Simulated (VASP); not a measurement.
# Band-edge properties of K2Te, part 4 of 8

Wanted: where the band edges of K2Te lie, how heavy the carriers are and how strain moves the gap. The start is a cell from a database of measured crystal structures.

VASP 6.6.1, plane waves and PAW; the level of theory is named at each step.

So far, least gap on mesh and path (eV): step 3 (bands on a dense mesh, LDA) 1.97; step 5 (bands with spin-orbit coupling, LDA, spin-orbit coupling) 1.76.

The database entry behind the starting cell differs from later determinations by our own check (0.1 to 0.3 % short, probably kX units), so it need not match the best structure at ambient conditions.

## 7. Dielectric tensor, Born charges and zone-centre modes

This step: LDA; plane waves and PAW (K_sv, Te) (VASP 6.6.1).

Perturbation theory gives the screening, the Born charges and the zone-centre modes; it wants a tight threshold.

File INCAR:

```
SYSTEM = K2Te
PREC = Accurate
ENCUT = 400
EDIFF = 1E-08
NELM = 100
ISMEAR = 0
SIGMA = 0.02
LREAL = .FALSE.
ALGO = Normal
GGA = CA
NBANDS = 18
LORBIT = 11
LWAVE = .FALSE.
LCHARG = .FALSE.
KPAR = 4
IBRION = 8
LEPSILON = .TRUE.
```

File POSCAR:

```
K2Te
1.0
    0.0000000000      4.0760000000      4.0760000000
    4.0760000000      0.0000000000      4.0760000000
    4.0760000000      4.0760000000      0.0000000000
K Te
2 1
Direct
    0.2500000000      0.2500000000      0.2500000000
    0.7500000000      0.7500000000      0.7500000000
    0.0000000000      0.0000000000      0.0000000000
```

File KPOINTS:

```
Automatic mesh
0
Gamma
8 8 8
0 0 0
```

The projector-augmented-wave data sets are K_sv and Te (LDA family, release 64).

Run with:

```sh
mpirun -np 4 vasp_std
```

What it wrote:

```text
[... set-up lines as in an earlier step ...]
 entering main loop
       N       E                     dE             d eps       ncg     rms          rms(c)
DAV:   1     0.129273687755E+03    0.12927E+03   -0.90764E+03  1052   0.892E+02
DAV:   2     0.990753260613E+00   -0.12828E+03   -0.12568E+03  1122   0.283E+02
DAV:   3    -0.958711786078E+01   -0.10578E+02   -0.10546E+02  1976   0.615E+01
DAV:   4    -0.987920381474E+01   -0.29209E+00   -0.29194E+00  1462   0.965E+00
DAV:   5    -0.989378805460E+01   -0.14584E-01   -0.14583E-01  1654   0.152E+00    0.481E+00
DAV:   6    -0.931768380559E+01    0.57610E+00   -0.12182E+00  1122   0.314E+00    0.380E+00
DAV:   7    -0.921430668191E+01    0.10338E+00   -0.67671E-01  1302   0.221E+00    0.204E+00
DAV:   8    -0.921895859191E+01   -0.46519E-02   -0.10448E-01  1222   0.143E+00    0.399E-01
DAV:   9    -0.921619930466E+01    0.27593E-02   -0.20267E-02  1634   0.452E-01    0.159E-01
DAV:  10    -0.921705146356E+01   -0.85216E-03   -0.21205E-03  1260   0.176E-01    0.623E-02
DAV:  11    -0.921715942924E+01   -0.10797E-03   -0.77970E-04  1348   0.927E-02    0.371E-02
DAV:  12    -0.921716648904E+01   -0.70598E-05   -0.51520E-05  1564   0.247E-02    0.286E-02
DAV:  13    -0.921717732940E+01   -0.10840E-04   -0.97762E-06  1360   0.154E-02    0.727E-03
DAV:  14    -0.921717731243E+01    0.16968E-07   -0.10818E-06  1438   0.376E-03    0.430E-03
DAV:  15    -0.921717726287E+01    0.49559E-07   -0.28763E-07  1606   0.359E-03    0.114E-03
DAV:  16    -0.921717726064E+01    0.22326E-08   -0.95738E-08  1178   0.124E-03
   1 F= -.92171773E+01 E0= -.92171773E+01  d E =-.365929E-11
 Linear response reoptimize wavefunctions to high precision
DAV:   1    -0.921717726117E+01   -0.53410E-09   -0.86921E-09  1482   0.564E-04
DAV:   2    -0.921717726111E+01    0.64574E-10   -0.14575E-10   698   0.755E-05
 Linear response G [H, r] |phi>, progress :
  Direction:   1
       N       E                     dE             d eps       ncg     rms
RMM:   1    -0.816663295138E+02   -0.81666E+02    0.73338E+02  2065   0.124E+02
RMM:   2    -0.838440914652E+02   -0.21778E+01   -0.19678E+01  2133   0.280E+01
RMM:   3    -0.846262647920E+02   -0.78217E+00   -0.55660E+00  2523   0.910E+00
RMM:   4    -0.847690358303E+02   -0.14277E+00   -0.15456E+00  2591   0.337E+00
RMM:   5    -0.848212797087E+02   -0.52244E-01   -0.52086E-01  2591   0.168E+00
RMM:   6    -0.848294058878E+02   -0.81262E-02   -0.14850E-01  2655   0.897E-01
RMM:   7    -0.848330072609E+02   -0.36014E-02   -0.29158E-02  2669   0.504E-01
RMM:   8    -0.848335054827E+02   -0.49822E-03    0.16878E-02  2671   0.284E-01
RMM:   9    -0.848338504027E+02   -0.34492E-03    0.85837E-03  2688   0.165E-01
RMM:  10    -0.848339214301E+02   -0.71027E-04    0.57200E-03  2675   0.984E-02
RMM:  11    -0.848339635363E+02   -0.42106E-04    0.60120E-03  2618   0.582E-02
RMM:  12    -0.848339723931E+02   -0.88568E-05    0.97721E-04  2527   0.363E-02
RMM:  13    -0.848339756142E+02   -0.32211E-05    0.20080E-03  2464   0.232E-02
RMM:  14    -0.848339782786E+02   -0.26644E-05    0.84495E-05  2410   0.155E-02
RMM:  15    -0.848339767890E+02    0.14896E-05    0.72424E-04  2380   0.111E-02
RMM:  16    -0.848339786204E+02   -0.18314E-05   -0.33988E-04  2332   0.838E-03
RMM:  17    -0.848339775797E+02    0.10407E-05   -0.70893E-05  2302   0.678E-03
RMM:  18    -0.848339816700E+02   -0.40902E-05   -0.29294E-06  2273   0.583E-03
RMM:  19    -0.848339794913E+02    0.21786E-05    0.19122E-04  2262   0.523E-03
RMM:  20    -0.848339802287E+02   -0.73740E-06   -0.45553E-04  2268   0.488E-03
RMM:  21    -0.848339798207E+02    0.40803E-06    0.63557E-06  2258   0.465E-03
RMM:  22    -0.848339790931E+02    0.72756E-06   -0.82139E-04  2219   0.449E-03
RMM:  23    -0.848339781141E+02    0.97902E-06   -0.15110E-04  2185   0.442E-03
RMM:  24    -0.848339790111E+02   -0.89702E-06   -0.12362E-04  2162   0.438E-03
 Linear response G [H, r] |phi>, progress :
  Direction:   2
       N       E                     dE             d eps       ncg     rms
RMM:   1    -0.805367051343E+02   -0.80537E+02    0.74522E+02  2074   0.122E+02
RMM:   2    -0.837992757755E+02   -0.32626E+01   -0.18880E+01  2124   0.273E+01
RMM:   3    -0.846325979426E+02   -0.83332E+00   -0.57238E+00  2514   0.907E+00
RMM:   4    -0.847736777271E+02   -0.14108E+00   -0.17053E+00  2598   0.350E+00
RMM:   5    -0.848259038910E+02   -0.52226E-01   -0.54759E-01  2587   0.172E+00
RMM:   6    -0.848352752793E+02   -0.93714E-02   -0.16647E-01  2646   0.949E-01
RMM:   7    -0.848390705665E+02   -0.37953E-02   -0.65139E-02  2662   0.538E-01
RMM:   8    -0.848396928116E+02   -0.62225E-03    0.26291E-02  2640   0.310E-01
RMM:   9    -0.848400332923E+02   -0.34048E-03   -0.23514E-04  2652   0.181E-01
RMM:  10    -0.848401486398E+02   -0.11535E-03    0.15888E-02  2650   0.109E-01
RMM:  11    -0.848401856606E+02   -0.37021E-04    0.11241E-04  2584   0.659E-02
RMM:  12    -0.848402073409E+02   -0.21680E-04    0.65797E-03  2488   0.417E-02
RMM:  13    -0.848402174323E+02   -0.10091E-04   -0.88312E-05  2421   0.268E-02
RMM:  14    -0.848402223539E+02   -0.49216E-05    0.24054E-03  2357   0.183E-02
RMM:  15    -0.848402209901E+02    0.13639E-05    0.20198E-04  2325   0.129E-02
RMM:  16    -0.848402209153E+02    0.74803E-07    0.95309E-04  2276   0.975E-03
RMM:  17    -0.848402211875E+02   -0.27223E-06    0.25619E-04  2258   0.776E-03
RMM:  18    -0.848402222239E+02   -0.10364E-05    0.43842E-04  2242   0.655E-03
RMM:  19    -0.848402220969E+02    0.12697E-06    0.20609E-04  2230   0.578E-03
RMM:  20    -0.848402233925E+02   -0.12955E-05    0.27793E-04  2223   0.532E-03
RMM:  21    -0.848402232849E+02    0.10760E-06    0.23845E-04  2200   0.502E-03
RMM:  22    -0.848402218739E+02    0.14110E-05    0.34743E-04  2183   0.483E-03
RMM:  23    -0.848402213219E+02    0.55203E-06    0.31872E-04  2130   0.470E-03
RMM:  24    -0.848402211379E+02    0.18403E-06    0.57572E-04  2098   0.462E-03
 Linear response G [H, r] |phi>, progress :
  Direction:   3
       N       E                     dE             d eps       ncg     rms
RMM:   1    -0.793009095935E+02   -0.79301E+02    0.73675E+02  2001   0.119E+02
RMM:   2    -0.821075055001E+02   -0.28066E+01   -0.15338E+01  2080   0.251E+01
RMM:   3    -0.827264667905E+02   -0.61896E+00   -0.42871E+00  2454   0.811E+00
RMM:   4    -0.828181806892E+02   -0.91714E-01   -0.94393E-01  2470   0.272E+00
RMM:   5    -0.828499048722E+02   -0.31724E-01   -0.30269E-01  2543   0.129E+00
RMM:   6    -0.828552103295E+02   -0.53055E-02   -0.72387E-02  2548   0.663E-01
RMM:   7    -0.828571470914E+02   -0.19368E-02   -0.25974E-02  2590   0.376E-01
[...]
RMM:  21    -0.109384114492E+01    0.11639E-05   -0.38355E-05  3641   0.467E-04    0.651E-04
RMM:  22    -0.109383962598E+01    0.15189E-05   -0.31118E-05  3877   0.421E-04    0.377E-04
RMM:  23    -0.109383895763E+01    0.66835E-06   -0.28338E-05  2910   0.330E-04    0.282E-04
RMM:  24    -0.109383770277E+01    0.12549E-05   -0.26674E-05  3434   0.320E-04    0.105E-04
RMM:  25    -0.109383719984E+01    0.50293E-06   -0.25395E-05  2931   0.294E-04    0.539E-05
RMM:  26    -0.109383712050E+01    0.79342E-07   -0.24200E-05  2962   0.284E-04    0.264E-05
RMM:  27    -0.109383718760E+01   -0.67104E-07   -0.23610E-05  2660   0.273E-04    0.247E-05
RMM:  28    -0.109383723332E+01   -0.45720E-07   -0.23682E-05  2445   0.267E-04    0.282E-05
RMM:  29    -0.109383728361E+01   -0.50286E-07   -0.22875E-05  2419   0.264E-04    0.299E-05
RMM:  30    -0.109383726331E+01    0.20292E-07   -0.22621E-05  2372   0.263E-04    0.305E-05
RMM:  31    -0.109383726596E+01   -0.26414E-08   -0.22701E-05  2329   0.262E-04    0.308E-05
 change of polarisation eV/A/(eV/A) component  2 :     0.190     1.938    -0.064
 dielectric tensor                  component  2 :     0.254     3.590    -0.085
 Linear response to external field, progress :
  Direction:   3
       N       E                     dE             d eps       ncg     rms          rms(c)
RMM:   1    -0.108196006482E+01   -0.10820E+01   -0.26076E+00  4737   0.475E+00
RMM:   2    -0.118396234528E+01   -0.10200E+00   -0.20358E-01  4717   0.139E+00    0.286E+00
RMM:   3    -0.102961289325E+01    0.15435E+00   -0.22976E-01  3859   0.197E+00    0.142E+00
RMM:   4    -0.104703179570E+01   -0.17419E-01   -0.22101E-01  4146   0.183E+00    0.342E-01
RMM:   5    -0.108504731936E+01   -0.38016E-01   -0.50964E-02  4608   0.765E-01    0.689E-02
RMM:   6    -0.109095232196E+01   -0.59050E-02   -0.19580E-02  4978   0.358E-01    0.645E-02
RMM:   7    -0.109290283759E+01   -0.19505E-02   -0.86211E-03  4915   0.171E-01    0.547E-02
RMM:   8    -0.109309483728E+01   -0.19200E-03   -0.58116E-03  4905   0.101E-01    0.819E-03
RMM:   9    -0.109393471933E+01   -0.83988E-03   -0.32390E-03  5234   0.585E-02    0.667E-03
RMM:  10    -0.109395294507E+01   -0.18226E-04   -0.18625E-03  5358   0.325E-02    0.257E-03
RMM:  11    -0.109391215803E+01    0.40787E-04   -0.10531E-03  5172   0.197E-02    0.227E-03
RMM:  12    -0.109388013487E+01    0.32023E-04   -0.63072E-04  5445   0.121E-02    0.249E-03
RMM:  13    -0.109384399791E+01    0.36137E-04   -0.41894E-04  4862   0.791E-03    0.850E-04
RMM:  14    -0.109384580129E+01   -0.18034E-05   -0.24340E-04  5372   0.486E-03    0.712E-04
RMM:  15    -0.109384792988E+01   -0.21286E-05   -0.18224E-04  5388   0.304E-03    0.652E-04
RMM:  16    -0.109386099506E+01   -0.13065E-04   -0.10514E-04  4612   0.210E-03    0.168E-03
RMM:  17    -0.109386019485E+01    0.80021E-06   -0.89472E-05  4734   0.138E-03    0.172E-03
RMM:  18    -0.109385542108E+01    0.47738E-05   -0.52275E-05  4029   0.134E-03    0.275E-03
RMM:  19    -0.109384907071E+01    0.63504E-05   -0.43902E-05  4188   0.865E-04    0.260E-03
RMM:  20    -0.109384635259E+01    0.27181E-05   -0.26307E-05  4084   0.620E-04    0.205E-03
RMM:  21    -0.109383664707E+01    0.97055E-05   -0.21392E-05  4088   0.642E-04    0.368E-04
RMM:  22    -0.109383526266E+01    0.13844E-05   -0.13711E-05  4053   0.404E-04    0.808E-05
RMM:  23    -0.109383482943E+01    0.43323E-06   -0.11690E-05  3254   0.320E-04    0.501E-05
RMM:  24    -0.109383486316E+01   -0.33731E-07   -0.80550E-06  2954   0.292E-04    0.836E-05
RMM:  25    -0.109383457038E+01    0.29278E-06   -0.76682E-06  2672   0.273E-04    0.649E-05
RMM:  26    -0.109383434714E+01    0.22324E-06   -0.65863E-06  2642   0.264E-04    0.441E-05
RMM:  27    -0.109383410515E+01    0.24198E-06   -0.61916E-06  2635   0.259E-04    0.196E-05
RMM:  28    -0.109383405441E+01    0.50747E-07   -0.55599E-06  2489   0.254E-04    0.172E-05
RMM:  29    -0.109383399810E+01    0.56304E-07   -0.53813E-06  2472   0.252E-04    0.125E-05
RMM:  30    -0.109383391697E+01    0.81136E-07   -0.57403E-06  2403   0.250E-04    0.852E-06
 change of polarisation eV/A/(eV/A) component  3 :     0.014     0.093     1.938
 dielectric tensor                  component  3 :     0.018     0.125     3.590
 Linear response DOF=           2
 Linear response progress:
  Degree of freedom:   1/  2
       N       E                     dE             d eps       ncg     rms          rms(c)
RMM:   1    -0.319180825522E+00   -0.31918E+00    0.24725E-01  4865   0.439E+00
RMM:   2    -0.313323317189E+00    0.58575E-02   -0.41531E-02  6309   0.117E+00    0.581E-02
RMM:   3    -0.315079869489E+00   -0.17566E-02   -0.45169E-03  7329   0.321E-01    0.422E-02
RMM:   4    -0.315163942670E+00   -0.84073E-04   -0.22708E-04  8220   0.648E-02    0.264E-02
RMM:   5    -0.315200347103E+00   -0.36404E-04   -0.31039E-05  8100   0.259E-02    0.195E-03
RMM:   6    -0.315200443472E+00   -0.96369E-07   -0.82409E-06  8943   0.111E-02    0.197E-03
RMM:   7    -0.315198299094E+00    0.21444E-05   -0.19358E-06  8678   0.421E-03    0.967E-04
RMM:   8    -0.315194491961E+00    0.38071E-05   -0.11194E-06  8550   0.211E-03    0.172E-04
RMM:   9    -0.315195120905E+00   -0.62894E-06    0.76494E-07  8832   0.118E-03    0.210E-04
RMM:  10    -0.315194385711E+00    0.73519E-06   -0.35689E-07  8849   0.722E-04    0.555E-05
RMM:  11    -0.315194271412E+00    0.11430E-06    0.77905E-07  8952   0.465E-04    0.247E-05
RMM:  12    -0.315194285796E+00   -0.14384E-07   -0.20243E-07  8799   0.332E-04    0.192E-05
RMM:  13    -0.315194264251E+00    0.21545E-07    0.37758E-07  9036   0.249E-04    0.238E-05
RMM:  14    -0.315194282312E+00   -0.18061E-07   -0.11395E-07  8550   0.199E-04    0.343E-05
RMM:  15    -0.315194199674E+00    0.82638E-07    0.12720E-07  7389   0.173E-04    0.224E-05
RMM:  16    -0.315194151921E+00    0.47753E-07   -0.49744E-08  7813   0.150E-04    0.227E-05
RMM:  17    -0.315194126851E+00    0.25070E-07    0.24705E-08  8023   0.135E-04    0.188E-05
RMM:  18    -0.315194086667E+00    0.40184E-07   -0.40316E-08  7887   0.127E-04    0.160E-05
RMM:  19    -0.315194091004E+00   -0.43368E-08   -0.16077E-08  7641   0.120E-04    0.139E-05
 first order change of Fermi-energy   0.33518E-01
 force on displaced ion       1 direction 1 :  -1.205   0.000   0.000
 Born effective charge ion    1 direction 1 :   0.961   0.000   0.000
 Linear response progress:
  Degree of freedom:   2/  2
       N       E                     dE             d eps       ncg     rms          rms(c)
RMM:   1    -0.557675135656E-01   -0.55768E-01    0.54842E-02  4520   0.629E-01
RMM:   2    -0.549314808399E-01    0.83603E-03   -0.38168E-03  4245   0.205E-01    0.894E-02
RMM:   3    -0.550932023058E-01   -0.16172E-03   -0.43321E-04  4154   0.782E-02    0.541E-02
RMM:   4    -0.553061308286E-01   -0.21293E-03   -0.11132E-04  4035   0.392E-02    0.167E-02
RMM:   5    -0.554055769171E-01   -0.99446E-04   -0.27350E-05  4340   0.188E-02    0.452E-03
RMM:   6    -0.553996388325E-01    0.59381E-05   -0.56044E-06  4381   0.739E-03    0.216E-03
RMM:   7    -0.554017100383E-01   -0.20712E-05   -0.15488E-06  4750   0.326E-03    0.602E-04
RMM:   8    -0.553997013868E-01    0.20087E-05    0.72481E-07  5050   0.144E-03    0.211E-04
RMM:   9    -0.553994131047E-01    0.28828E-06    0.67049E-07  5148   0.721E-04    0.333E-04
RMM:  10    -0.553993241224E-01    0.88982E-07    0.44509E-06  5181   0.373E-04    0.121E-04
RMM:  11    -0.553993047662E-01    0.19356E-07   -0.75119E-07  5440   0.212E-04    0.130E-04
RMM:  12    -0.553992045475E-01    0.10022E-06    0.10131E-06  4966   0.141E-04    0.129E-05
RMM:  13    -0.553992136640E-01   -0.91165E-08   -0.64036E-07  5130   0.102E-04    0.525E-06
RMM:  14    -0.553992100547E-01    0.36094E-08    0.40571E-07  5380   0.773E-05    0.592E-06
RMM:  15    -0.553992089562E-01    0.10985E-08   -0.40630E-08  5101   0.642E-05    0.545E-06
 first order change of Fermi-energy   0.62536E-01
 force on displaced ion       3 direction 1 :  -1.684   0.000   0.000
 Born effective charge ion    3 direction 1 :  -1.921   0.000   0.000
 Born effective charges drift removed
 Linear response finished
```

Run time: 3.8 min. Hardware: 4 MPI ranks of Intel Xeon 6975P-C (Granite Rapids), shared host; peak memory 2.2 GiB; 15 min of CPU time.

(Continued in part 5 of 8.)

[Lines on the potential files, build, host, timing and source positions are cut from VASP's logs without a mark.]

[Logs are printed without paths, hosts, clocks, repeated set-up lines and the standing remarks that a program may print on its own settings, such as how far it seeks lower states.]

[Hosts, paths, dates, database ids (printed as entryN), source tags and the programs' standing remarks are cut or masked in the printed files.]

[In band tables of VASP the shares of atoms and orbitals are scaled to a sum of 1 inside the atoms' spheres.]
